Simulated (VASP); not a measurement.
# LiH (Fm-3m) in VASP: notebook, part 2 of 2

VASP 6.6.1.

## (3) Relaxation of cell and atoms, PBE

INCAR reads:

```
  PREC = Accurate
  ENCUT = 600
  EDIFF = 1E-6
  ISMEAR = 0
  SIGMA = 0.01
  LREAL = F
  LASPH = T
  NELM = 60
  ALGO = Normal
  ISIF = 3
  LWAVE = F
  LCHARG = F
  GGA = PE
  IBRION = 2
  NSW = 80
  EDIFFG = -0.001
```

KPOINTS reads:

```
regular mesh
0
Gamma
  8 8 8
```

POSCAR reads:

```
LiH
1.0
   -2.0034511109      0.0000000000      2.0034511109
    0.0000000000      2.0034511109      2.0034511109
   -2.0034511109      2.0034511109      0.0000000000
Li H
1 1
Direct
    0.0000000000      0.0000000000      0.0000000000
    0.5000000000      0.5000000000      0.5000000000
```

Potentials or basis: VASP PAW PBE potentials, release 64 (Li_sv, H).

The run is started by

```console
$ cat potpaw_PBE.64/Li_sv/POTCAR potpaw_PBE.64/H/POTCAR > POTCAR
$ mpirun -np 1 vasp_std > vasp.out
```

OUTCAR:

```text
PREC = Accurate
   ENCUT = 600
   EDIFF = 1E-6
   ISMEAR = 0
   LREAL = F
   LASPH = T
   NELM = 60
   ISIF = 3
   GGA = PE
   IBRION = 2
   NSW = 80
   EDIFFG = -0.001

 ion  position               nearest neighbor table
   1  0.000  0.000  0.000-
   2  0.500  0.500  0.500-

  LATTYP: Found a face centered cubic cell.
 ALAT       =     4.0069022218

  Lattice vectors:

 A1 = (  -2.0034511109,   0.0000000000,   2.0034511109)
 A2 = (   0.0000000000,   2.0034511109,   2.0034511109)
 A3 = (  -2.0034511109,   2.0034511109,   0.0000000000)

Analysis of symmetry for initial positions (statically):
=====================================================================
 Subroutine PRICEL returns:
 Original cell was already a primitive cell.

 Routine SETGRP: Setting up the symmetry group for a
 face centered cubic supercell.

 Subroutine GETGRP returns: Found 48 space group operations
 (whereof 48 operations were pure point group operations)
 out of a pool of 48 trial point group operations.

The static configuration has the point symmetry O_h .

Analysis of symmetry for dynamics (positions and initial velocities):
=====================================================================
 Subroutine PRICEL returns:
 Original cell was already a primitive cell.

 Routine SETGRP: Setting up the symmetry group for a
 face centered cubic supercell.

 Subroutine GETGRP returns: Found 48 space group operations
 (whereof 48 operations were pure point group operations)
 out of a pool of 48 trial point group operations.

The dynamic configuration has the point symmetry O_h .

 Subroutine INISYM returns: Found 48 space group operations
 (whereof 48 operations are pure point group operations),
 and found     1 'primitive' translations

----------------------------------------------------------------------------------------

                                     Primitive cell

  volume of cell :      16.0830

  direct lattice vectors                    reciprocal lattice vectors
    -2.003451111  0.000000000  2.003451111    -0.249569354 -0.249569354  0.249569354
     0.000000000  2.003451111  2.003451111     0.249569354  0.249569354  0.249569354
    -2.003451111  2.003451111  0.000000000    -0.249569354  0.249569354 -0.249569354

  length of vectors
     2.833307733  2.833307733  2.833307733     0.432266802  0.432266802  0.432266802

  position of ions in fractional coordinates (direct lattice)
     0.000000000  0.000000000  0.000000000
     0.500000000  0.500000000  0.500000000

  ion indices of the primitive-cell ions
   primitive index   ion index
                 1           1
                 2           2

----------------------------------------------------------------------------------------

 KPOINTS: regular mesh

Automatic generation of k-mesh.
 Grid dimensions read from file:
 generate k-points for:    8    8    8

 Generating k-lattice:

  Cartesian coordinates                     Fractional coordinates (reciprocal lattice)
    -0.031196169 -0.031196169  0.031196169     0.125000000  0.000000000  0.000000000
     0.031196169  0.031196169  0.031196169     0.000000000  0.125000000  0.000000000
    -0.031196169  0.031196169 -0.031196169     0.000000000  0.000000000  0.125000000

  Length of vectors
     0.054033350  0.054033350  0.054033350

  Shift w.r.t. Gamma in fractional coordinates (k-lattice)
     0.000000000  0.000000000  0.000000000

 Subroutine IBZKPT returns following result:
 ===========================================

 Found     29 irreducible k-points:

 Following reciprocal coordinates:
            Coordinates               Weight
  0.000000  0.000000  0.000000      1.000000
  0.125000  0.000000  0.000000      8.000000
  0.250000  0.000000  0.000000      8.000000
  0.375000  0.000000  0.000000      8.000000
  0.500000  0.000000  0.000000      4.000000
  0.125000  0.125000  0.000000      6.000000
[... 16 lines left out ...]
  0.500000  0.250000  0.125000     48.000000
 -0.375000  0.250000  0.125000     24.000000
 [... further k-points ...]
   k-points           NKPTS =     29   k-points in BZ     NKDIM =     29   number of bands    NBANDS=      6
   number of dos      NEDOS =    301   number of ions     NIONS =      2
   total plane-waves  NPLWV =  13824
   dimension x,y,z NGX =    24 NGY =   24 NGZ =   24
   dimension x,y,z NGXF=    48 NGYF=   48 NGZF=   48
   ions per type =               1   1
   NGX,Y,Z   is equivalent  to a cutoff of  14.08, 14.08, 14.08 a.u.
   NGXF,Y,Z  is equivalent  to a cutoff of  28.16, 28.16, 28.16 a.u.
 SYSTEM =  unknown system
   PREC   = accura    normal or accurate (medium, high low for compatibility)
   ISTART =      0    job   : 0-new  1-cont  2-samecut
   ICHARG =      2    charge: 1-file 2-atom 10-const
   ISPIN  =      1    spin polarized calculation?
   LNONCOLLINEAR =      F non collinear calculations
   LSORBIT =      F    spin-orbit coupling
   LASPH  =      T    aspherical Exc in radial PAW
   ENCUT  =  600.0 eV  44.10 Ry    6.64 a.u.   5.66  5.66  5.66*2*pi/ulx,y,z
   NELM   =     60;   NELMIN=  2; NELMDL= -5     # of ELM steps
   EDIFF  = 0.1E-05   stopping-criterion for ELM
   LREAL  =      F    real-space projection
   EDIFFG = -.1E-02   stopping-criterion for IOM
   NSW    =     80    number of steps for IOM
   IBRION =      2    ionic relax: 0-MD 1-quasi-New 2-CG
   NFREE  =      1    steps in history (QN), initial steepest desc. (CG)
   ISIF   =      3    stress and relaxation
   ISYM   =      2    0-nonsym 1-usesym 2-fastsym
   POTIM  = 0.5000    time-step for ionic-motion
   TEBEG  =    0.0;   TEEND  =   0.0 temperature during run
   PSTRESS=    0.0 pullay stress
   NELECT =       4.0000    total number of electrons
   NUPDOWN=      -1.0000    fix difference up-down
   EMIN   =  10.00;   EMAX   =-10.00  energy-range for DOS
   EFERMI =   0.00;   METHOD = LEGACY
   ISMEAR =     0;   SIGMA  =   0.01  broadening in eV -4-tet -1-fermi 0-gaus
   EFERMI_NEDOS =   21; number of points for ismear=-14 and -15
   IALGO  =     38    algorithm
   IMIX   =      4    mixing-type and parameters
     AMIX     =   0.40;   BMIX     =  1.00
     AMIX_MAG =   1.60;   BMIX_MAG =  1.00
  volume/ion in A,a.u.               =       8.04        54.27
  Fermi-wavevector in a.u.,A,eV,Ry     =   1.029531  1.945531 14.421278  1.059934
  Thomas-Fermi vector in A             =   2.163583
   LORBIT       =      0    0 simple, 1 ext, 2 COOP (PROOUT), +10 PAW based schemes
   GGA     = PE    functional components
   LHFCALC =     F    Hartree Fock is set to
   AEXX    =    0.0000 exact exchange contribution
   IVDW    =     0    specifies the selected vdW correction
   LEPSILON=     F    determine dielectric tensor
   LRPA    =     F    only Hartree local field effects (RPA)
 conjugate gradient relaxation of ions
 non-spin polarized calculation
 Gauss-broadening in eV      SIGMA  =   0.01
  energy-cutoff  :      600.00
  volume of cell :       16.08
 maximum number of plane-waves:       546
   NGX = 11   NGY = 11   NGZ = 11

--------------------------------------- Ionic step        1  -------------------------------------------

 number of electron       3.9999995 magnetization

 Free energy of the ion-electron system (eV)
  ---------------------------------------------------
  ext. energy  EPLUGINS =         0.00000000
  ---------------------------------------------------
  free energy    TOTEN  =        -6.12710051 eV

  energy without entropy =       -6.12710051  energy(sigma->0) =       -6.12710051

------------------------ aborting loop because EDIFF is reached ----------------------------------------

  FORCE on cell =-STRESS in cart. coord.  units (eV):
  Direction    XX          YY          ZZ          XY          YZ          ZX
  --------------------------------------------------------------------------------------
  -------------------------------------------------------------------------------------
  Total       -0.0223208     -0.0223208     -0.0223208      0.0000000      0.0000000      0.0000000
  in kB       -2.2235903     -2.2235903     -2.2235903      0.0000000      0.0000000      0.0000000
  external PRESSURE =      -2.2235903 kB  Pullay stress =       0.0000000 kB
[... 59 lines left out ...]
--------------------------------------- Ionic step        3  -------------------------------------------

 number of electron       3.9999996 magnetization

 Free energy of the ion-electron system (eV)
  ---------------------------------------------------
  ext. energy  EPLUGINS =         0.00000000
  ---------------------------------------------------
  free energy    TOTEN  =        -6.12716669 eV

  energy without entropy =       -6.12716669  energy(sigma->0) =       -6.12716669

 E-fermi :   0.1844     XC(G=0):  -8.5372

 val. band max:        0.1269577618   @ k =   0.5000   0.5000   0.0000
 cond. band min:       3.0999430984   @ k =   0.5000   0.5000   0.0000
 fundamental gap:      2.9729853366
 Fermi energy:         0.1843748790

 k-point     1 :       0.0000    0.0000    0.0000
  band No.  band energies     occupation
      1     -44.1538      2.00000
      2      -5.3357      2.00000
      3      16.3111      0.00000
      4      18.0955      0.00000
      5      18.0955      0.00000
      6      18.0955      0.00000
[... 199 lines left out ...]
 k-point    24 :      -0.3750    0.2500    0.1250
  band No.  band energies     occupation
      1     -44.0987      2.00000
      2      -1.6045      2.00000
      3       5.2286      0.00000
      4       9.0054      0.00000
      5      13.4881      0.00000
      6      16.6239      0.00000

 [... further k-points ...]
[... 5 lines left out ...]
  --------------------------------------------------------------------------------------
  -------------------------------------------------------------------------------------
  Total        0.0012102      0.0012102      0.0012102      0.0000000      0.0000000      0.0000000
  in kB        0.1213458      0.1213458      0.1213458      0.0000000      0.0000000      0.0000000
  external PRESSURE =       0.1213458 kB  Pullay stress =       0.0000000 kB
[... 17 lines left out ...]
  FREE ENERGIE OF THE ION-ELECTRON SYSTEM (eV)
  ---------------------------------------------------
  free  energy   TOTEN  =        -6.1271666895 eV

  energy  without entropy=       -6.1271666895  energy(sigma->0) =       -6.12716669

 reached required accuracy - stopping structural energy minimisation
```

CONTCAR:

```text
LiH
   1.00000000000000
    -1.9991364132784970   -0.0000000000000000    1.9991364132784970
     0.0000000000000000    1.9991364132784970    1.9991364132784970
    -1.9991364132784970    1.9991364132784970   -0.0000000000000000
  Li              H
     1     1
Direct
     0.0000000000000000    0.0000000000000000    0.0000000000000000
     0.5000000000000000    0.5000000000000000    0.5000000000000000

  0.00000000E+00  0.00000000E+00  0.00000000E+00
  0.00000000E+00  0.00000000E+00  0.00000000E+00
```

It took 4.9 s on 1 thread of Intel Xeon 8259CL, shared host; peak memory 0.13 GiB.

Results:

```
Free energy                           : -6.1272 eV
Relaxed volume                        : 7.99 Å³/atom
Relaxed cell                          : a = 2.827 Å, b = 2.827 Å, c = 2.827 Å, α = 60.00°, β = 60.00°, γ = 60.00°
Space group after relaxing (to 0.1 Å) : Fm-3m (No. 225)
Energy gained by relaxing             : 0.0 meV/atom
Ionic steps                           : 3
Pressure after relaxing               : 0.0 GPa
Band gap on the k mesh                : 2.97 eV
```

Final structure:
```cif
data_structure
_symmetry_space_group_name_H-M 'P 1'
_symmetry_Int_Tables_number 1
_cell_length_a 2.8272
_cell_length_b 2.8272
_cell_length_c 2.8272
_cell_angle_alpha 60.000
_cell_angle_beta 60.000
_cell_angle_gamma 60.000
_cell_volume 15.98
loop_
_atom_site_label
_atom_site_type_symbol
_atom_site_fract_x
_atom_site_fract_y
_atom_site_fract_z
_atom_site_occupancy
Li1 Li 0.00000 0.00000 0.00000 1
H1 H 0.50000 0.50000 0.50000 1
```

Caveat: the cutoff is under 1.25 times the usual one of these potentials, so pressure, stress and relaxed cells hold a basis-set (Pulay) error.
